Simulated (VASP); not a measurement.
# Gap of GaSe, level by level, part 5 of 6

How does the gap of GaSe depend on the functional? LASPH is on for some levels and off for others; the table marks which. The start is a cell from a database of measured crystal structures.

VASP 6.6.1, plane waves and PAW; the level of theory is named at each step.

So far, least gap on mesh and path (eV): step 2 (bands, level LDA, k 4×4×1) 0.981; step 4 (bands, level PBE, k 4×4×1) 1.19; step 5 (bands, level TB-mBJ, k 4×4×1) 1.88; step 6 (bands, level BLYP, k 4×4×1) 1.16; step 8 (bands, level HSE06, k 4×4×1) 1.94.

The database entry behind the starting cell differs from later determinations by our own check (a about 0.4 % short), so it need not match the best structure at ambient conditions.

### Step 9. Dielectric constant for the exchange share

This step: PBE; plane waves and PAW (Ga_d, Se) (VASP 6.6.1).

The share of exact exchange of the next level is the inverse of the dielectric constant, which this PBE response run supplies.

INCAR reads:

```
SYSTEM = GaSe
PREC = Accurate
ENCUT = 400
EDIFF = 1E-08
NELM = 100
ISMEAR = 0
SIGMA = 0.01
LREAL = .FALSE.
ALGO = Normal
GGA = PE
NBANDS = 47
LORBIT = 11
LWAVE = .FALSE.
LCHARG = .FALSE.
KPAR = 8
LEPSILON = .TRUE.
```

POSCAR reads:

```
GaSe
1.0
    3.7420000000      0.0000000000      0.0000000000
   -1.8710000000      3.2406670610      0.0000000000
    0.0000000000      0.0000000000     15.9190000000
Ga Se
4 4
Direct
    0.3333333333      0.6666666667      0.1770000000
    0.6666666667      0.3333333333      0.6770000000
    0.3333333333      0.6666666667      0.3230000000
    0.6666666667      0.3333333333      0.8230000000
    0.3333333333      0.6666666667      0.6000000000
    0.6666666667      0.3333333333      0.1000000000
    0.3333333333      0.6666666667      0.9000000000
    0.6666666667      0.3333333333      0.4000000000
```

KPOINTS reads:

```
Automatic mesh
0
Gamma
13 13 3
0 0 0
```

The projector-augmented-wave data sets are Ga_d and Se (PBE family, release 64).

Command:

```
$ mpirun -np 8 vasp_std
```

Log:

```text
[banner, memory and clock lines left out]
running    8 mpi-ranks, on    1 nodes
 distrk:  each k-point on    1 cores,    8 groups
 distr:  one band on    1 cores,    1 groups

 POSCAR found type information on POSCAR GaSe
 POSCAR found :  2 types and       8 ions
 [... a notice as in an earlier step ...]

 LDA part: xc-table for (Slater+PW92), standard interpolation
 POSCAR, INCAR and KPOINTS ok, starting setup
 FFT: planning ... GRIDC
 FFT: planning ... GRID_SOFT
 FFT: planning ... GRID
 WAVECAR not read
 entering main loop
       N       E                     dE             d eps       ncg     rms          rms(c)
DAV:   1     0.667173073506E+03    0.66717E+03   -0.30001E+04  4237   0.194E+03
DAV:   2     0.816299797358E+02   -0.58554E+03   -0.56377E+03  4259   0.551E+02
DAV:   3    -0.236119533267E+02   -0.10524E+03   -0.10135E+03  4702   0.163E+02
DAV:   4    -0.303322834363E+02   -0.67203E+01   -0.66663E+01  4851   0.444E+01
DAV:   5    -0.305390967814E+02   -0.20681E+00   -0.20657E+00  4645   0.766E+00    0.755E+00
DAV:   6    -0.300966213922E+02    0.44248E+00   -0.70826E-01  5634   0.122E+01    0.455E+00
DAV:   7    -0.300272556368E+02    0.69366E-01   -0.63788E-01  4370   0.376E+00    0.736E-01
DAV:   8    -0.300308100830E+02   -0.35544E-02   -0.90269E-02  4546   0.275E+00    0.425E-01
DAV:   9    -0.300323041505E+02   -0.14941E-02   -0.12239E-02  4710   0.927E-01    0.153E-01
DAV:  10    -0.300322940746E+02    0.10076E-04   -0.21541E-03  4861   0.305E-01    0.673E-02
DAV:  11    -0.300325056279E+02   -0.21155E-03   -0.54402E-04  4662   0.111E-01    0.261E-02
DAV:  12    -0.300325349814E+02   -0.29354E-04   -0.67133E-05  4707   0.640E-02    0.237E-02
DAV:  13    -0.300325398561E+02   -0.48747E-05   -0.20533E-05  5015   0.252E-02    0.405E-03
DAV:  14    -0.300325391504E+02    0.70569E-06   -0.45504E-06  4875   0.215E-02    0.266E-03
DAV:  15    -0.300325393522E+02   -0.20177E-06   -0.72487E-07  5191   0.517E-03    0.933E-04
DAV:  16    -0.300325394582E+02   -0.10600E-06   -0.23767E-07  4543   0.292E-03    0.387E-04
DAV:  17    -0.300325394222E+02    0.35943E-07   -0.24891E-08  3837   0.105E-03    0.157E-04
DAV:  18    -0.300325394217E+02    0.57844E-09   -0.46259E-09  2808   0.559E-04
   1 F= -.30032539E+02 E0= -.30032539E+02  d E =-.223033E-27
 Linear response reoptimize wavefunctions to high precision
DAV:   1    -0.300325394250E+02   -0.33742E-08   -0.13771E-09  2759   0.323E-04
DAV:   2    -0.300325394250E+02    0.32742E-10   -0.33909E-10  2793   0.136E-04
 Linear response G [H, r] |phi>, progress :
  Direction:   1
       N       E                     dE             d eps       ncg     rms
RMM:   1    -0.159561821117E+03   -0.15956E+03    0.11808E+03  4425   0.303E+02
RMM:   2    -0.186728878574E+03   -0.27167E+02   -0.48481E+02  7467   0.648E+01
RMM:   3    -0.197362529089E+03   -0.10634E+02   -0.63761E+01  7802   0.198E+01
RMM:   4    -0.197992984230E+03   -0.63046E+00   -0.42837E+00  7872   0.556E+00
RMM:   5    -0.198010569277E+03   -0.17585E-01   -0.55950E-01  8033   0.157E+00
RMM:   6    -0.198021193590E+03   -0.10624E-01   -0.10152E-01  8355   0.602E-01
RMM:   7    -0.198021969510E+03   -0.77592E-03   -0.18783E-02  8918   0.213E-01
RMM:   8    -0.198022261768E+03   -0.29226E-03   -0.40941E-03  9602   0.941E-02
RMM:   9    -0.198022308146E+03   -0.46378E-04   -0.12496E-03 10269   0.451E-02
RMM:  10    -0.198022314701E+03   -0.65549E-05   -0.45698E-04 10530   0.273E-02
RMM:  11    -0.198022321730E+03   -0.70292E-05   -0.34978E-04 10821   0.201E-02
RMM:  12    -0.198022315727E+03    0.60032E-05   -0.23472E-04 10851   0.175E-02
RMM:  13    -0.198022331818E+03   -0.16091E-04   -0.38051E-04 10814   0.164E-02
RMM:  14    -0.198022313314E+03    0.18504E-04   -0.19192E-04 10817   0.159E-02
RMM:  15    -0.198022331447E+03   -0.18133E-04   -0.37592E-04 10825   0.157E-02
RMM:  16    -0.198022311268E+03    0.20179E-04   -0.16651E-04 10896   0.157E-02
 Linear response G [H, r] |phi>, progress :
  Direction:   2
       N       E                     dE             d eps       ncg     rms
RMM:   1    -0.161619335866E+03   -0.16162E+03    0.10163E+03  4550   0.301E+02
RMM:   2    -0.209950753751E+03   -0.48331E+02   -0.43636E+02  7550   0.637E+01
RMM:   3    -0.224299043298E+03   -0.14348E+02   -0.64593E+01  7758   0.190E+01
RMM:   4    -0.225209573327E+03   -0.91053E+00   -0.56888E+00  7874   0.571E+00
RMM:   5    -0.225217263582E+03   -0.76903E-02   -0.81168E-01  7990   0.168E+00
RMM:   6    -0.225235966199E+03   -0.18703E-01   -0.15386E-01  8352   0.656E-01
RMM:   7    -0.225236295606E+03   -0.32941E-03   -0.27822E-02  8884   0.233E-01
RMM:   8    -0.225236755514E+03   -0.45991E-03   -0.53990E-03  9542   0.106E-01
RMM:   9    -0.225236824946E+03   -0.69432E-04   -0.15633E-03 10070   0.485E-02
RMM:  10    -0.225236806486E+03    0.18460E-04   -0.34184E-04 10376   0.293E-02
RMM:  11    -0.225236804039E+03    0.24470E-05   -0.12494E-04 10566   0.205E-02
RMM:  12    -0.225236796920E+03    0.71190E-05   -0.89641E-06 10696   0.176E-02
RMM:  13    -0.225236805089E+03   -0.81692E-05   -0.81562E-05 10688   0.163E-02
RMM:  14    -0.225236807562E+03   -0.24727E-05   -0.10296E-04 10674   0.158E-02
RMM:  15    -0.225236795246E+03    0.12315E-04    0.21852E-05 10669   0.157E-02
RMM:  16    -0.225236792200E+03    0.30465E-05    0.60614E-05 10668   0.156E-02
 Linear response G [H, r] |phi>, progress :
  Direction:   3
       N       E                     dE             d eps       ncg     rms
RMM:   1    -0.178261710532E+03   -0.17826E+03    0.87650E+02  4784   0.319E+02
RMM:   2    -0.204434377196E+03   -0.26173E+02   -0.57375E+02  6880   0.678E+01
RMM:   3    -0.214756244966E+03   -0.10322E+02   -0.59510E+01  7708   0.186E+01
RMM:   4    -0.215253922901E+03   -0.49768E+00   -0.29456E+00  7517   0.487E+00
RMM:   5    -0.215283887399E+03   -0.29964E-01   -0.33715E-01  8185   0.146E+00
RMM:   6    -0.215288947811E+03   -0.50604E-02   -0.44333E-02  8090   0.439E-01
RMM:   7    -0.215289421590E+03   -0.47378E-03   -0.66681E-03  8937   0.163E-01
RMM:   8    -0.215289538652E+03   -0.11706E-03   -0.33739E-04 10001   0.689E-02
RMM:   9    -0.215289580293E+03   -0.41641E-04    0.78156E-04 10468   0.352E-02
RMM:  10    -0.215289484811E+03    0.95482E-04    0.21054E-03 10736   0.238E-02
RMM:  11    -0.215289648909E+03   -0.16410E-03    0.43450E-04 10677   0.197E-02
RMM:  12    -0.215289696459E+03   -0.47550E-04   -0.29049E-05 10748   0.182E-02
RMM:  13    -0.215289628567E+03    0.67892E-04    0.75780E-04 10685   0.179E-02
RMM:  14    -0.215289670507E+03   -0.41940E-04    0.45223E-04 10756   0.178E-02
RMM:  15    -0.215289692996E+03   -0.22489E-04    0.18458E-04 10843   0.177E-02
[...]
Direction:   2
       N       E                     dE             d eps       ncg     rms          rms(c)
RMM:   1    -0.707342172734E+00   -0.70734E+00    0.20674E+01  4369   0.114E+01
RMM:   2    -0.476296837062E+01   -0.40556E+01   -0.15488E+00  7569   0.289E+00
RMM:   3    -0.483045372049E+01   -0.67485E-01   -0.27959E-01  7851   0.739E-01
RMM:   4    -0.483736029743E+01   -0.69066E-02   -0.19441E-02  8012   0.194E-01
RMM:   5    -0.483785299305E+01   -0.49270E-03   -0.12967E-03  7928   0.573E-02
RMM:   6    -0.483790732437E+01   -0.54331E-04   -0.16353E-04  8023   0.203E-02
RMM:   7    -0.483791240982E+01   -0.50854E-05   -0.22756E-05  8028   0.781E-03
RMM:   8    -0.483791367906E+01   -0.12692E-05   -0.74364E-06  8067   0.332E-03
RMM:   9    -0.483791359325E+01    0.85802E-07   -0.80347E-08  8067   0.150E-03
RMM:  10    -0.483791388860E+01   -0.29535E-06   -0.22234E-06  8058   0.841E-04
RMM:  11    -0.483791368345E+01    0.20515E-06    0.66949E-08  7967   0.577E-04
RMM:  12    -0.483791384657E+01   -0.16312E-06   -0.15684E-06  7456   0.494E-04
RMM:  13    -0.483791369260E+01    0.15396E-06    0.38023E-08  6975   0.464E-04
RMM:  14    -0.483791384106E+01   -0.14845E-06   -0.15584E-06  6971   0.458E-04
RMM:  15    -0.483791368308E+01    0.15797E-06    0.75901E-08  6987   0.455E-04
 change of polarisation eV/A/(eV/A) component  2 :    -2.780     9.676    -0.099
 dielectric tensor                  component  2 :    -2.606    10.070    -0.093
 Linear response to external field (no local field effect), progress :
  Direction:   3
       N       E                     dE             d eps       ncg     rms          rms(c)
RMM:   1    -0.707526816577E+00   -0.70753E+00    0.16433E+01  4458   0.108E+01
RMM:   2    -0.411637468231E+01   -0.34088E+01   -0.22306E+00  7496   0.277E+00
RMM:   3    -0.418299103556E+01   -0.66616E-01   -0.18811E-01  7875   0.676E-01
RMM:   4    -0.418665651085E+01   -0.36655E-02   -0.14465E-02  7934   0.197E-01
RMM:   5    -0.418716087233E+01   -0.50436E-03   -0.27682E-03  7933   0.666E-02
RMM:   6    -0.418725173428E+01   -0.90862E-04   -0.40157E-04  8001   0.254E-02
RMM:   7    -0.418727222352E+01   -0.20489E-04   -0.92525E-05  8029   0.992E-03
RMM:   8    -0.418727514394E+01   -0.29204E-05   -0.11664E-05  8068   0.398E-03
RMM:   9    -0.418727554097E+01   -0.39703E-06   -0.22896E-06  8028   0.175E-03
RMM:  10    -0.418727567659E+01   -0.13562E-06   -0.70992E-07  7767   0.865E-04
RMM:  11    -0.418727565313E+01    0.23458E-07    0.14847E-07  7516   0.541E-04
RMM:  12    -0.418727567216E+01   -0.19027E-07   -0.12475E-07  6937   0.429E-04
RMM:  13    -0.418727565299E+01    0.19166E-07    0.13074E-07  6615   0.395E-04
RMM:  14    -0.418727567271E+01   -0.19717E-07   -0.12915E-07  6547   0.385E-04
RMM:  15    -0.418727565532E+01    0.17390E-07    0.10805E-07  6575   0.383E-04
RMM:  16    -0.418727567533E+01   -0.20011E-07   -0.34141E-07  6612   0.382E-04
 change of polarisation eV/A/(eV/A) component  3 :    -0.051    -0.099     8.375
 dielectric tensor                  component  3 :    -0.048    -0.093     8.850
 Linear response to external field, progress :
  Direction:   1
       N       E                     dE             d eps       ncg     rms          rms(c)
RMM:   1    -0.701179909123E+00   -0.70118E+00    0.17533E+01 10246   0.109E+01
RMM:   2    -0.419945963035E+01   -0.34983E+01   -0.14300E+00 17626   0.278E+00    0.322E+00
RMM:   3    -0.405936097404E+01    0.14010E+00   -0.31553E-01 17289   0.163E+00    0.179E+00
RMM:   4    -0.423336152511E+01   -0.17400E+00   -0.29283E-01 17315   0.185E+00    0.331E-01
RMM:   5    -0.427500633712E+01   -0.41645E-01   -0.25537E-02 17354   0.542E-01    0.134E-01
RMM:   6    -0.429404176949E+01   -0.19035E-01   -0.36643E-03 17613   0.212E-01    0.356E-02
RMM:   7    -0.429578991591E+01   -0.17481E-02   -0.38486E-04 17323   0.662E-02    0.113E-02
RMM:   8    -0.429884673670E+01   -0.30568E-02   -0.81991E-05 18170   0.260E-02    0.267E-03
RMM:   9    -0.429850182051E+01    0.34492E-03   -0.26332E-05 17956   0.797E-03    0.124E-03
RMM:  10    -0.429853018220E+01   -0.28362E-04   -0.10175E-05 17967   0.324E-03    0.522E-04
RMM:  11    -0.429846588582E+01    0.64296E-04   -0.33956E-06 18575   0.127E-03    0.159E-04
RMM:  12    -0.429847236072E+01   -0.64749E-05   -0.17324E-06 18734   0.623E-04    0.399E-05
RMM:  13    -0.429847294763E+01   -0.58691E-06   -0.10256E-06 17643   0.433E-04    0.168E-05
RMM:  14    -0.429847200136E+01    0.94627E-06   -0.60508E-07 15243   0.371E-04    0.429E-06
 change of polarisation eV/A/(eV/A) component  1 :     7.870    -1.122    -0.010
 dielectric tensor                  component  1 :     8.377    -1.051    -0.010
 Linear response to external field, progress :
  Direction:   2
       N       E                     dE             d eps       ncg     rms          rms(c)
RMM:   1    -0.688507826333E+00   -0.68851E+00    0.17660E+01 10283   0.107E+01
RMM:   2    -0.419953497130E+01   -0.35110E+01   -0.14099E+00 17684   0.276E+00    0.322E+00
RMM:   3    -0.405909009838E+01    0.14044E+00   -0.31998E-01 17268   0.163E+00    0.179E+00
RMM:   4    -0.423388666667E+01   -0.17480E+00   -0.29624E-01 17382   0.185E+00    0.332E-01
RMM:   5    -0.427203496724E+01   -0.38148E-01   -0.24502E-02 16525   0.541E-01    0.126E-01
RMM:   6    -0.429403444976E+01   -0.21999E-01   -0.34002E-03 17798   0.221E-01    0.363E-02
RMM:   7    -0.429564075310E+01   -0.16063E-02   -0.38189E-04 16936   0.695E-02    0.118E-02
RMM:   8    -0.429878548397E+01   -0.31447E-02   -0.10312E-04 17292   0.290E-02    0.236E-03
RMM:   9    -0.429851007205E+01    0.27541E-03   -0.30389E-05 17897   0.100E-02    0.142E-03
RMM:  10    -0.429852357606E+01   -0.13504E-04   -0.12681E-05 17777   0.400E-03    0.601E-04
RMM:  11    -0.429848974536E+01    0.33831E-04   -0.41174E-06 17748   0.165E-03    0.184E-04
RMM:  12    -0.429848590141E+01    0.38439E-05   -0.22341E-06 19101   0.776E-04    0.740E-05
RMM:  13    -0.429848857997E+01   -0.26786E-05   -0.40526E-07 18138   0.462E-04    0.194E-05
RMM:  14    -0.429848740887E+01    0.11711E-05   -0.66155E-07 16101   0.376E-04    0.671E-06
 change of polarisation eV/A/(eV/A) component  2 :    -1.115     7.870    -0.069
 dielectric tensor                  component  2 :    -1.045     8.377    -0.065
 Linear response to external field, progress :
  Direction:   3
       N       E                     dE             d eps       ncg     rms          rms(c)
RMM:   1    -0.707526816577E+00   -0.70753E+00    0.16433E+01  4458   0.108E+01
RMM:   2    -0.411677892787E+01   -0.34093E+01   -0.22346E+00  7497   0.277E+00    0.392E+00
RMM:   3    -0.320046071285E+01    0.91632E+00   -0.10961E+00  7464   0.247E+00    0.145E+00
RMM:   4    -0.316764321907E+01    0.32817E-01   -0.53504E-01  7097   0.167E+00    0.769E-01
RMM:   5    -0.322620525467E+01   -0.58562E-01   -0.66930E-02  7819   0.806E-01    0.199E-01
RMM:   6    -0.324999147195E+01   -0.23786E-01   -0.30466E-02  7057   0.349E-01    0.134E-01
RMM:   7    -0.325672264772E+01   -0.67312E-02   -0.63739E-03  6749   0.191E-01    0.610E-02
RMM:   8    -0.326463207830E+01   -0.79094E-02    0.14036E-04  7245   0.949E-02    0.204E-02
RMM:   9    -0.326470468958E+01   -0.72611E-04   -0.22719E-04  7541   0.350E-02    0.379E-03
RMM:  10    -0.326492219221E+01   -0.21750E-03   -0.17189E-04  7133   0.113E-02    0.112E-03
RMM:  11    -0.326492081241E+01    0.13798E-05    0.35868E-05  7285   0.476E-03    0.765E-04
RMM:  12    -0.326497414175E+01   -0.53329E-04   -0.20137E-05  7552   0.244E-03    0.353E-04
RMM:  13    -0.326496049863E+01    0.13643E-04    0.30950E-05  7535   0.135E-03    0.589E-05
RMM:  14    -0.326496759933E+01   -0.71007E-05    0.10362E-05  7819   0.665E-04    0.262E-05
RMM:  15    -0.326496584413E+01    0.17552E-05    0.28835E-05  7415   0.458E-04    0.169E-05
RMM:  16    -0.326496879131E+01   -0.29472E-05    0.10541E-05  6525   0.365E-04    0.114E-05
RMM:  17    -0.326496572539E+01    0.30659E-05    0.39819E-05  6296   0.342E-04    0.740E-06
 change of polarisation eV/A/(eV/A) component  3 :    -0.044    -0.091     6.011
 dielectric tensor                  component  3 :    -0.041    -0.085     6.634
 Born effective charges drift removed
```

Run time: 9 min. Hardware: 8 MPI ranks of Intel Xeon Platinum 8488C (Sapphire Rapids), shared host; peak memory 10 GiB.

Parts of OUTCAR (step 9):

```text
   k-points           NKPTS =     42   k-points in BZ     NKDIM =     42   number of bands    NBANDS=     47

   NELECT =      76.0000    total number of electrons

  Total        2.3652801      2.3652801      5.8484888      0.0000000      0.0000000      0.0000000
  in kB       19.6308534     19.6308534     48.5400554      0.0000000      0.0000000      0.0000000
  external PRESSURE =      29.2672540 kB  Pullay stress =       0.0000000 kB

 POSITION                                       TOTAL-FORCE (eV/Angst)
 -----------------------------------------------------------------------------------
     -0.00000      2.16044      2.81766         0.000000     -0.000000     -1.233525
      1.87100      1.08022     10.77716        -0.000000      0.000000     -1.233525
     -0.00000      2.16044      5.14184         0.000000     -0.000000      1.233525
      1.87100      1.08022     13.10134        -0.000000      0.000000      1.233525
     -0.00000      2.16044      9.55140        -0.000000     -0.000000      0.229108
      1.87100      1.08022      1.59190        -0.000000      0.000000      0.229108
     -0.00000      2.16044     14.32710         0.000000      0.000000     -0.229108
      1.87100      1.08022      6.36760        -0.000000      0.000000     -0.229108
 -----------------------------------------------------------------------------------
    total drift:                                0.000000     -0.000000      0.000000

 MACROSCOPIC STATIC DIELECTRIC TENSOR (including local field effects in DFT)
 ------------------------------------------------------
           8.377112    -0.000000     0.000000
           0.000000     8.377112    -0.000000
           0.000000    -0.000000     6.634116
 ------------------------------------------------------

 PIEZOELECTRIC TENSOR (including local field effects)  for field in x, y, z        (C/m^2)
          XX          YY          ZZ          XY          YZ          ZX
  --------------------------------------------------------------------------------
  x     0.00000     0.00000     0.00000     0.00000     0.00000     0.00000
  y     0.00000     0.00000     0.00000     0.00000     0.00000     0.00000
  z     0.00000     0.00000     0.00000     0.00000     0.00000     0.00000

 BORN EFFECTIVE CHARGES (including local field effects) (in |e|, cummulative output)
 ---------------------------------------------------------------------------------
 ion    1
    1     2.17837     0.00000     0.00000
    2     0.00000     2.17837     0.00000
    3    -0.00000    -0.00000     0.87190
 ion    2
    1     2.17837     0.00000     0.00000
    2     0.00000     2.17837     0.00000
    3    -0.00000     0.00000     0.87190
 ion    3
    1     2.17837     0.00000     0.00000
    2     0.00000     2.17837    -0.00000
    3     0.00000     0.00000     0.87190
 ion    4
    1     2.17837     0.00000     0.00000
    2     0.00000     2.17837     0.00000
    3     0.00000    -0.00000     0.87190
 ion    5
    1    -2.17837     0.00000     0.00000
    2     0.00000    -2.17837    -0.00000
    3    -0.00000     0.00000    -0.87190
 ion    6
    1    -2.17837     0.00000     0.00000
    2     0.00000    -2.17837     0.00000
    3     0.00000     0.00000    -0.87190
[...]
2     0.00000    -2.17837     0.00000
    3    -0.00000     0.00000    -0.87190

[... 7 parts as in an earlier step ...]

[... 3 further parts left out ...]
```

Energies printed during the response cycles are not total energies of the cell. At this level the cell is under a pressure of 2.9 GPa, so at these settings it is away from equilibrium.

This step gave:

| Property | Result |
| --- | --- |
| bands | 47 |
| irreducible k-points | 42 |
| Fermi energy | 3.485 eV |
| pressure | 2.927 GPa |
| conduction bottom at k | 0, 0, 0 |
| gap on the k-mesh | 1.193 eV |
| least direct gap on the k-mesh | 1.193 eV |

Electronic dielectric tensor with local fields:

```
8.38 0.00 0.00
0.00 8.38 0.00
0.00 0.00 6.63
```

Born effective charge (e), principal values of the symmetric part by kind of site:

```csv
atom,atoms with these values,low,middle,high,mean
Ga1,4,0.87,2.18,2.18,1.74
Se5,4,-2.18,-2.18,-0.87,-1.74
```

In full for Ga1:

```
2.18 0.00 0.00
0.00 2.18 0.00
0.00 0.00 0.87
```

Force by atom:

```csv
atom,x (eV/Å),y (eV/Å),z (eV/Å),size
Ga1,0.00,0.00,-1.23,1.23
Ga2,0.00,0.00,-1.23,1.23
Ga3,0.00,0.00,1.23,1.23
Ga4,0.00,0.00,1.23,1.23
Se5,0.00,0.00,0.23,0.23
Se6,0.00,0.00,0.23,0.23
Se7,0.00,0.00,-0.23,0.23
Se8,0.00,0.00,-0.23,0.23
```

The Born charges sum to zero; the printed set may have that rule imposed, so this is no test. The Born charge of Se depends strongly on direction, from -2.18 to -0.87 e, beside a nominal -2.

(Part 5 of 6 ends here.)

[Lines on the potential files, build, host, timing and source positions are cut from VASP's logs without a mark.]

[Logs are printed without paths, hosts, clocks, repeated set-up lines and the standing remarks that a program may print on its own settings, such as how far it seeks lower states.]

[Hosts, paths, dates, database ids (printed as entryN), source tags and the programs' standing remarks are cut or masked in the printed files.]

[A measured line is paired with the nearest computed mode of its activity, which favours agreement.]

[In band tables of VASP the shares of atoms and orbitals are scaled to a sum of 1 inside the atoms' spheres.]
